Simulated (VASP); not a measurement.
# Shielding tensors and field gradients of Na2SO4, part 2 of 3

Wanted: the shieldings and field gradients at the nuclei of Na2SO4. The cell has space group Cmcm. The start is a cell from a database of measured crystal structures.

VASP 6.6.1, plane waves and PAW; the level of theory is named at each step.

So far. Step 2 (Ground state): The cell has a gap of 4.72 eV on this mesh and a pressure of -8.1 GPa, which holds the misfit of the given cell and coordinates with this functional, and any error of cutoff, mesh and data sets. Forces of up to 1.9 eV/Å remain in these settings, so the given coordinates are far from this level's minimum.

The database entry behind the starting cell is an old determination (1940), so it need not match the best structure at ambient conditions.

## 3. Shielding tensors

This step: chemical shifts by linear response (GIPAW), LDA; plane waves and PAW (S, Na_pv, O) (VASP 6.6.1).

LCHIMAG computes the induced currents by linear response. It needs tightly converged orbitals and a cutoff well above the default; LEFG adds the field gradients at no cost.

Input file INCAR:

```
SYSTEM = Na2SO4
PREC = Accurate
ENCUT = 520
EDIFF = 1E-08
NELM = 100
ISMEAR = 0
SIGMA = 0.01
LREAL = Auto
ALGO = Normal
GGA = CA
NBANDS = 58
LWAVE = .FALSE.
LCHARG = .FALSE.
KPAR = 8
LCHIMAG = .TRUE.
LEFG = .TRUE.
DQ = 0.001
ICHIBARE = 1
LNMR_SYM_RED = .TRUE.
```

Input file POSCAR:

```
Na2SO4
1.0
    2.7950000000     -4.4650000000      0.0000000000
    2.7950000000      4.4650000000      0.0000000000
    0.0000000000      0.0000000000      6.9800000000
S Na O
2 4 8
Direct
    0.8470000000      0.1530000000      0.7500000000
    0.1530000000      0.8470000000      0.2500000000
    0.5000000000      0.5000000000      0.5000000000
    0.5000000000      0.5000000000      0.0000000000
    0.1850000000      0.8150000000      0.7500000000
    0.8150000000      0.1850000000      0.2500000000
    0.2500000000      0.7500000000      0.4280000000
    0.7500000000      0.2500000000      0.9280000000
    0.7500000000      0.2500000000      0.5720000000
    0.2500000000      0.7500000000      0.0720000000
    0.2730000000      0.1670000000      0.2500000000
    0.7270000000      0.8330000000      0.7500000000
    0.1670000000      0.2730000000      0.7500000000
    0.8330000000      0.7270000000      0.2500000000
```

Input file KPOINTS:

```
Automatic mesh
0
Gamma
4 4 4
0 0 0
```

The projector-augmented-wave data sets are S, Na_pv and O (LDA family, release 64).

Started as:

```bash
> mpirun -np 8 vasp_std
```

What it wrote:

```text
[banner, memory and clock lines left out]
running    8 mpi-ranks, on    1 nodes
 distrk:  each k-point on    1 cores,    8 groups
 distr:  one band on    1 cores,    1 groups

 POSCAR found type information on POSCAR S NaO
 POSCAR found :  3 types and      14 ions
|                                                                             |
|           W    W    AA    RRRRR   N    N  II  N    N   GGGG   !!!           |
|           W    W   A  A   R    R  NN   N  II  NN   N  G    G  !!!           |
|           W    W  A    A  R    R  N N  N  II  N N  N  G       !!!           |
|           W WW W  AAAAAA  RRRRR   N  N N  II  N  N N  G  GGG   !            |
|           WW  WW  A    A  R   R   N   NN  II  N   NN  G    G                |
|           W    W  A    A  R    R  N    N  II  N    N   GGGG   !!!           |
|                                                                             |
|     For optimal performance we recommend to set                             |
|       NCORE = 2 up to number-of-cores-per-socket                            |
|     NCORE specifies how many cores store one orbital (NPAR=cpu/NCORE).      |
|     This setting can greatly improve the performance of VASP for DFT.       |
|     The default, NCORE=1 might be grossly inefficient on modern             |
|     multi-core architectures or massively parallel machines. Do your        |
|     Unfortunately you need to use the default for GW and RPA                |
|     calculations (for HF NCORE is supported but not extensively tested      |
|     yet).                                                                   |
|                                                                             |

 LDA part: xc-table for (Slater(with rela. corr.)+CA(PZ))
 , standard interpolation
 POSCAR, INCAR and KPOINTS ok, starting setup
 FFT: planning ... GRIDC
 FFT: planning ... GRID_SOFT
 FFT: planning ... GRID
 WAVECAR not read
 entering main loop
       N       E                     dE             d eps       ncg     rms          rms(c)
DAV:   1     0.108939426761E+04    0.10894E+04   -0.44262E+04  2436   0.171E+03
DAV:   2     0.554234169976E+02   -0.10340E+04   -0.97912E+03  2780   0.474E+02
DAV:   3    -0.912672005581E+02   -0.14669E+03   -0.14445E+03  2646   0.190E+02
DAV:   4    -0.983320720438E+02   -0.70649E+01   -0.69710E+01  3166   0.442E+01
DAV:   5    -0.985338498661E+02   -0.20178E+00   -0.20061E+00  3056   0.756E+00    0.550E+01
DAV:   6    -0.867913092928E+02    0.11743E+02   -0.37607E+01  3498   0.363E+01    0.218E+01
DAV:   7    -0.870111182968E+02   -0.21981E+00   -0.49566E+00  3096   0.960E+00    0.112E+01
DAV:   8    -0.869264379027E+02    0.84680E-01   -0.28057E-01  3176   0.290E+00    0.173E+00
DAV:   9    -0.869167620932E+02    0.96758E-02   -0.46340E-02  2968   0.111E+00    0.100E+00
DAV:  10    -0.869165937123E+02    0.16838E-03   -0.32533E-03  3014   0.299E-01    0.261E-01
DAV:  11    -0.869164864281E+02    0.10728E-03   -0.84357E-04  3016   0.144E-01    0.411E-02
DAV:  12    -0.869164887573E+02   -0.23292E-05   -0.61535E-05  2998   0.473E-02    0.446E-02
DAV:  13    -0.869164887319E+02    0.25451E-07   -0.44212E-06  3040   0.110E-02    0.267E-02
DAV:  14    -0.869164885529E+02    0.17896E-06   -0.15777E-06  3406   0.806E-03    0.330E-03
DAV:  15    -0.869164885126E+02    0.40307E-07   -0.17727E-07  3048   0.285E-03    0.421E-03
DAV:  16    -0.869164884956E+02    0.17040E-07   -0.87515E-08  2894   0.168E-03    0.133E-03
DAV:  17    -0.869164884959E+02   -0.28740E-09   -0.57807E-09  1482   0.404E-04
ion   1
     0.0000000     0.0000000     0.0000000     0.2425589     0.0000000    -0.1572027
     0.0000369     0.0000000     0.0000000     0.2425589     0.0000000    -0.1572027
     0.0000508     0.0000000     0.0000000     0.2425589     0.0000000    -0.1572027
     0.0000700     0.0000000     0.0000000     0.2425589     0.0000000    -0.1572027
     0.0000964     0.0000000     0.0000000     0.2425589     0.0000000    -0.1572027

     0.0000000     0.0000000     0.0000000     1.7654588     0.0000000     0.7024893
     0.0000369     0.0000000     0.0000000     1.7654543     0.0000000     0.7024865
     0.0000508     0.0000000     0.0000000     1.7654516     0.0000000     0.7024848
     0.0000700     0.0000000     0.0000000     1.7654470     0.0000000     0.7024821
     0.0000964     0.0000000     0.0000000     1.7654395     0.0000000     0.7024775

ion   2
     0.0000000     0.0000000    -0.0000000     0.2425589     0.0000000    -0.1572027
     0.0000369     0.0000000    -0.0000000     0.2425589     0.0000000    -0.1572027
     0.0000508     0.0000000    -0.0000000     0.2425589     0.0000000    -0.1572027
     0.0000700     0.0000000    -0.0000000     0.2425589     0.0000000    -0.1572027
     0.0000964     0.0000000    -0.0000000     0.2425589     0.0000000    -0.1572027

     0.0000000     0.0000000    -0.0000000     1.7654588     0.0000000     0.7024893
     0.0000369     0.0000000    -0.0000000     1.7654543     0.0000000     0.7024865
     0.0000508     0.0000000    -0.0000000     1.7654516     0.0000000     0.7024848
     0.0000700     0.0000000    -0.0000000     1.7654470     0.0000000     0.7024821
     0.0000964     0.0000000    -0.0000000     1.7654395     0.0000000     0.7024775

ion   3
     0.0000000     0.0000000    -0.0261518    -0.0336889     0.0000000    -0.0845481
     0.0000330     0.0000000    -0.0261518    -0.0336889     0.0000000    -0.0845481
     0.0000455     0.0000000    -0.0261518    -0.0336889     0.0000000    -0.0845481
     0.0000627     0.0000000    -0.0261518    -0.0336889     0.0000000    -0.0845481
     0.0000863     0.0000000    -0.0261518    -0.0336889     0.0000000    -0.0845481

     0.0000000     0.0000000    -1.5082516    -1.9257263     0.0000000    -3.9973441
     0.0000330     0.0000000    -1.5082504    -1.9257248     0.0000000    -3.9973410
     0.0000455     0.0000000    -1.5082496    -1.9257238     0.0000000    -3.9973390
     0.0000627     0.0000000    -1.5082484    -1.9257222     0.0000000    -3.9973356
     0.0000863     0.0000000    -1.5082462    -1.9257195     0.0000000    -3.9973300

ion   4
     0.0000000     0.0000000     0.0261518    -0.0336889     0.0000000    -0.0845481
     0.0000330     0.0000000     0.0261518    -0.0336889     0.0000000    -0.0845481
     0.0000455     0.0000000     0.0261518    -0.0336889     0.0000000    -0.0845481
     0.0000627     0.0000000     0.0261518    -0.0336889     0.0000000    -0.0845481
     0.0000863     0.0000000     0.0261518    -0.0336889     0.0000000    -0.0845481

     0.0000000     0.0000000     1.5082516    -1.9257263     0.0000000    -3.9973441
     0.0000330     0.0000000     1.5082504    -1.9257248     0.0000000    -3.9973410
[...]
RMM:   1    -0.261676577265E+03   -0.26168E+03   -0.11838E+03  3711   0.103E+02
RMM:   2    -0.273876689926E+03   -0.12200E+02   -0.55565E+01  4437   0.238E+01
RMM:   3    -0.274914129919E+03   -0.10374E+01   -0.31048E+00  4492   0.720E+00
RMM:   4    -0.274996271903E+03   -0.82142E-01   -0.30625E-01  4709   0.166E+00
RMM:   5    -0.275001596677E+03   -0.53248E-02   -0.98964E-03  4511   0.354E-01
RMM:   6    -0.275001914153E+03   -0.31748E-03   -0.10524E-03  4776   0.916E-02
RMM:   7    -0.275001951454E+03   -0.37301E-04   -0.98508E-05  4502   0.243E-02
RMM:   8    -0.275001955315E+03   -0.38605E-05   -0.11128E-05  4720   0.758E-03
RMM:   9    -0.275001955830E+03   -0.51527E-06   -0.14819E-06  3675   0.231E-03
RMM:  10    -0.275001955891E+03   -0.60848E-07   -0.15400E-07  2948   0.801E-04
RMM:  11    -0.275001955899E+03   -0.81303E-08   -0.24367E-08  2191   0.342E-04
BDIR= 3  IDIR= 1  IQ=  0
DAV:   1    -0.182527322688E+04   -0.18253E+04   -0.36067E-09  1398   0.438E-04
DAV:   2    -0.182527322688E+04   -0.16007E-09   -0.14773E-09  1352   0.243E-04
       N       E                     dE             d eps       ncg     rms
RMM:   1    -0.261664203574E+03   -0.26166E+03   -0.11836E+03  3711   0.103E+02
RMM:   2    -0.273860745925E+03   -0.12197E+02   -0.55539E+01  4435   0.238E+01
RMM:   3    -0.274897913027E+03   -0.10372E+01   -0.31059E+00  4494   0.720E+00
RMM:   4    -0.274979775832E+03   -0.81863E-01   -0.30470E-01  4708   0.166E+00
RMM:   5    -0.274985076460E+03   -0.53006E-02   -0.98899E-03  4502   0.354E-01
RMM:   6    -0.274985393118E+03   -0.31666E-03   -0.10482E-03  4767   0.914E-02
RMM:   7    -0.274985430294E+03   -0.37176E-04   -0.98367E-05  4492   0.242E-02
RMM:   8    -0.274985434144E+03   -0.38506E-05   -0.11079E-05  4685   0.756E-03
RMM:   9    -0.274985434658E+03   -0.51423E-06   -0.14798E-06  3647   0.231E-03
RMM:  10    -0.274985434719E+03   -0.60708E-07   -0.15353E-07  2924   0.800E-04
RMM:  11    -0.274985434727E+03   -0.81134E-08   -0.24325E-08  2188   0.342E-04
BDIR= 3  IDIR= 1  IQ=  1
DAV:   1    -0.182527625023E+04   -0.18253E+04   -0.79313E-02  2702   0.114E+00
DAV:   2    -0.182527663394E+04   -0.38371E-03   -0.38371E-03  2932   0.284E-01
DAV:   3    -0.182527664171E+04   -0.77685E-05   -0.77685E-05  3216   0.454E-02
DAV:   4    -0.182527664193E+04   -0.22251E-06   -0.22246E-06  3028   0.681E-03
DAV:   5    -0.182527664195E+04   -0.12024E-07   -0.12170E-07  2832   0.160E-03
DAV:   6    -0.182527664195E+04   -0.34879E-09   -0.32370E-09  1904   0.270E-04
       N       E                     dE             d eps       ncg     rms
RMM:   1    -0.261652798573E+03   -0.26165E+03   -0.11836E+03  3711   0.103E+02
RMM:   2    -0.273843577359E+03   -0.12191E+02   -0.55506E+01  4437   0.238E+01
RMM:   3    -0.274880077174E+03   -0.10365E+01   -0.31049E+00  4493   0.720E+00
RMM:   4    -0.274961859698E+03   -0.81783E-01   -0.30434E-01  4708   0.166E+00
RMM:   5    -0.274967152707E+03   -0.52930E-02   -0.98783E-03  4512   0.354E-01
RMM:   6    -0.274967468516E+03   -0.31581E-03   -0.10447E-03  4774   0.913E-02
RMM:   7    -0.274967505653E+03   -0.37137E-04   -0.98244E-05  4503   0.242E-02
RMM:   8    -0.274967509498E+03   -0.38450E-05   -0.11071E-05  4718   0.756E-03
RMM:   9    -0.274967510012E+03   -0.51360E-06   -0.14784E-06  3678   0.231E-03
RMM:  10    -0.274967510073E+03   -0.60618E-07   -0.15328E-07  2946   0.800E-04
RMM:  11    -0.274967510081E+03   -0.80957E-08   -0.24275E-08  2192   0.342E-04
BDIR= 3  IDIR= 2  IQ= -1
DAV:   1    -0.182527105642E+04   -0.18253E+04   -0.78015E-02  2796   0.114E+00
DAV:   2    -0.182527144014E+04   -0.38372E-03   -0.38372E-03  2878   0.289E-01
DAV:   3    -0.182527144834E+04   -0.81903E-05   -0.81903E-05  3350   0.468E-02
DAV:   4    -0.182527144849E+04   -0.15474E-06   -0.15478E-06  2892   0.560E-03
DAV:   5    -0.182527144850E+04   -0.78953E-08   -0.77592E-08  2730   0.130E-03
       N       E                     dE             d eps       ncg     rms
RMM:   1    -0.262901631148E+03   -0.26290E+03   -0.12482E+03  3683   0.102E+02
RMM:   2    -0.274341400757E+03   -0.11440E+02   -0.51211E+01  4417   0.224E+01
RMM:   3    -0.275212412685E+03   -0.87101E+00   -0.28422E+00  4462   0.671E+00
RMM:   4    -0.275277951113E+03   -0.65538E-01   -0.23122E-01  4674   0.153E+00
RMM:   5    -0.275282474853E+03   -0.45237E-02   -0.97741E-03  4486   0.319E-01
RMM:   6    -0.275282791635E+03   -0.31678E-03   -0.10611E-03  4741   0.840E-02
RMM:   7    -0.275282830016E+03   -0.38381E-04   -0.10001E-04  4476   0.222E-02
RMM:   8    -0.275282833891E+03   -0.38753E-05   -0.10734E-05  4594   0.690E-03
RMM:   9    -0.275282834431E+03   -0.53968E-06   -0.15503E-06  3553   0.211E-03
RMM:  10    -0.275282834495E+03   -0.63881E-07   -0.15627E-07  2821   0.731E-04
RMM:  11    -0.275282834503E+03   -0.78168E-08   -0.23479E-08  2070   0.314E-04
BDIR= 3  IDIR= 2  IQ=  0
DAV:   1    -0.182527322688E+04   -0.18253E+04   -0.36040E-09  1398   0.438E-04
DAV:   2    -0.182527322688E+04   -0.39836E-09   -0.14730E-09  1352   0.243E-04
       N       E                     dE             d eps       ncg     rms
RMM:   1    -0.262899321500E+03   -0.26290E+03   -0.12482E+03  3684   0.102E+02
RMM:   2    -0.274335426910E+03   -0.11436E+02   -0.51183E+01  4416   0.224E+01
RMM:   3    -0.275207717828E+03   -0.87229E+00   -0.28477E+00  4462   0.671E+00
RMM:   4    -0.275273402077E+03   -0.65684E-01   -0.23169E-01  4675   0.153E+00
RMM:   5    -0.275277943011E+03   -0.45409E-02   -0.97976E-03  4485   0.318E-01
RMM:   6    -0.275278261852E+03   -0.31884E-03   -0.10666E-03  4740   0.841E-02
RMM:   7    -0.275278300555E+03   -0.38703E-04   -0.10103E-04  4460   0.222E-02
RMM:   8    -0.275278304472E+03   -0.39171E-05   -0.10836E-05  4572   0.691E-03
RMM:   9    -0.275278305017E+03   -0.54505E-06   -0.15693E-06  3558   0.212E-03
RMM:  10    -0.275278305081E+03   -0.64640E-07   -0.15798E-07  2811   0.733E-04
RMM:  11    -0.275278305089E+03   -0.78996E-08   -0.23792E-08  2069   0.315E-04
BDIR= 3  IDIR= 2  IQ=  1
DAV:   1    -0.182527461288E+04   -0.18253E+04   -0.78015E-02  2798   0.114E+00
DAV:   2    -0.182527499652E+04   -0.38364E-03   -0.38364E-03  2854   0.289E-01
DAV:   3    -0.182527500473E+04   -0.82154E-05   -0.82152E-05  3344   0.470E-02
DAV:   4    -0.182527500490E+04   -0.16149E-06   -0.16154E-06  2892   0.574E-03
DAV:   5    -0.182527500490E+04   -0.81955E-08   -0.80708E-08  2764   0.133E-03
       N       E                     dE             d eps       ncg     rms
RMM:   1    -0.262900265531E+03   -0.26290E+03   -0.12482E+03  3685   0.102E+02
RMM:   2    -0.274330841182E+03   -0.11431E+02   -0.51159E+01  4418   0.224E+01
RMM:   3    -0.275201995146E+03   -0.87115E+00   -0.28443E+00  4464   0.670E+00
RMM:   4    -0.275267488701E+03   -0.65494E-01   -0.22990E-01  4674   0.152E+00
RMM:   5    -0.275272016493E+03   -0.45278E-02   -0.97789E-03  4488   0.318E-01
RMM:   6    -0.275272333747E+03   -0.31725E-03   -0.10528E-03  4740   0.835E-02
RMM:   7    -0.275272373109E+03   -0.39362E-04   -0.10333E-04  4478   0.224E-02
RMM:   8    -0.275272377112E+03   -0.40029E-05   -0.11008E-05  4592   0.697E-03
RMM:   9    -0.275272377671E+03   -0.55946E-06   -0.16087E-06  3555   0.215E-03
RMM:  10    -0.275272377737E+03   -0.66190E-07   -0.16063E-07  2824   0.745E-04
RMM:  11    -0.275272377746E+03   -0.80919E-08   -0.24362E-08  2070   0.318E-04
       N       E                     dE             d eps       ncg     rms
RLQ:   1    -0.578004325944E+01   -0.57800E+01   -0.20906E+02  3374   0.738E+01
RLQ:   2    -0.612359724984E+01   -0.34355E+00   -0.57767E-01  4237   0.214E+00
RLQ:   3    -0.614729206580E+01   -0.23695E-01   -0.72779E-02  4572   0.641E-01
RLQ:   4    -0.614893222488E+01   -0.16402E-02   -0.25019E-03  4467   0.136E-01
RLQ:   5    -0.614903490404E+01   -0.10268E-03   -0.35349E-04  4608   0.416E-02
RLQ:   6    -0.614904456589E+01   -0.96619E-05   -0.18718E-05  4377   0.105E-02
RLQ:   7    -0.614904531545E+01   -0.74957E-06   -0.25190E-06  4161   0.332E-03
RLQ:   8    -0.614904538983E+01   -0.74380E-07   -0.16733E-07  3310   0.902E-04
RLQ:   9    -0.614904539714E+01   -0.73112E-08   -0.20986E-08  2318   0.340E-04
```

Elapsed: 32 min, on 8 MPI ranks of AMD EPYC 7R43, shared host; peak memory 7.5 GiB.

(Part 2 of 3 ends here.)

[Lines on the potential files, build, host, timing and source positions are cut from VASP's logs without a mark.]

[Logs are printed without paths, hosts, clocks, repeated set-up lines and the standing remarks that a program may print on its own settings, such as how far it seeks lower states.]

[Hosts, paths, dates, database ids (printed as entryN), source tags and the programs' standing remarks are cut or masked in the printed files.]
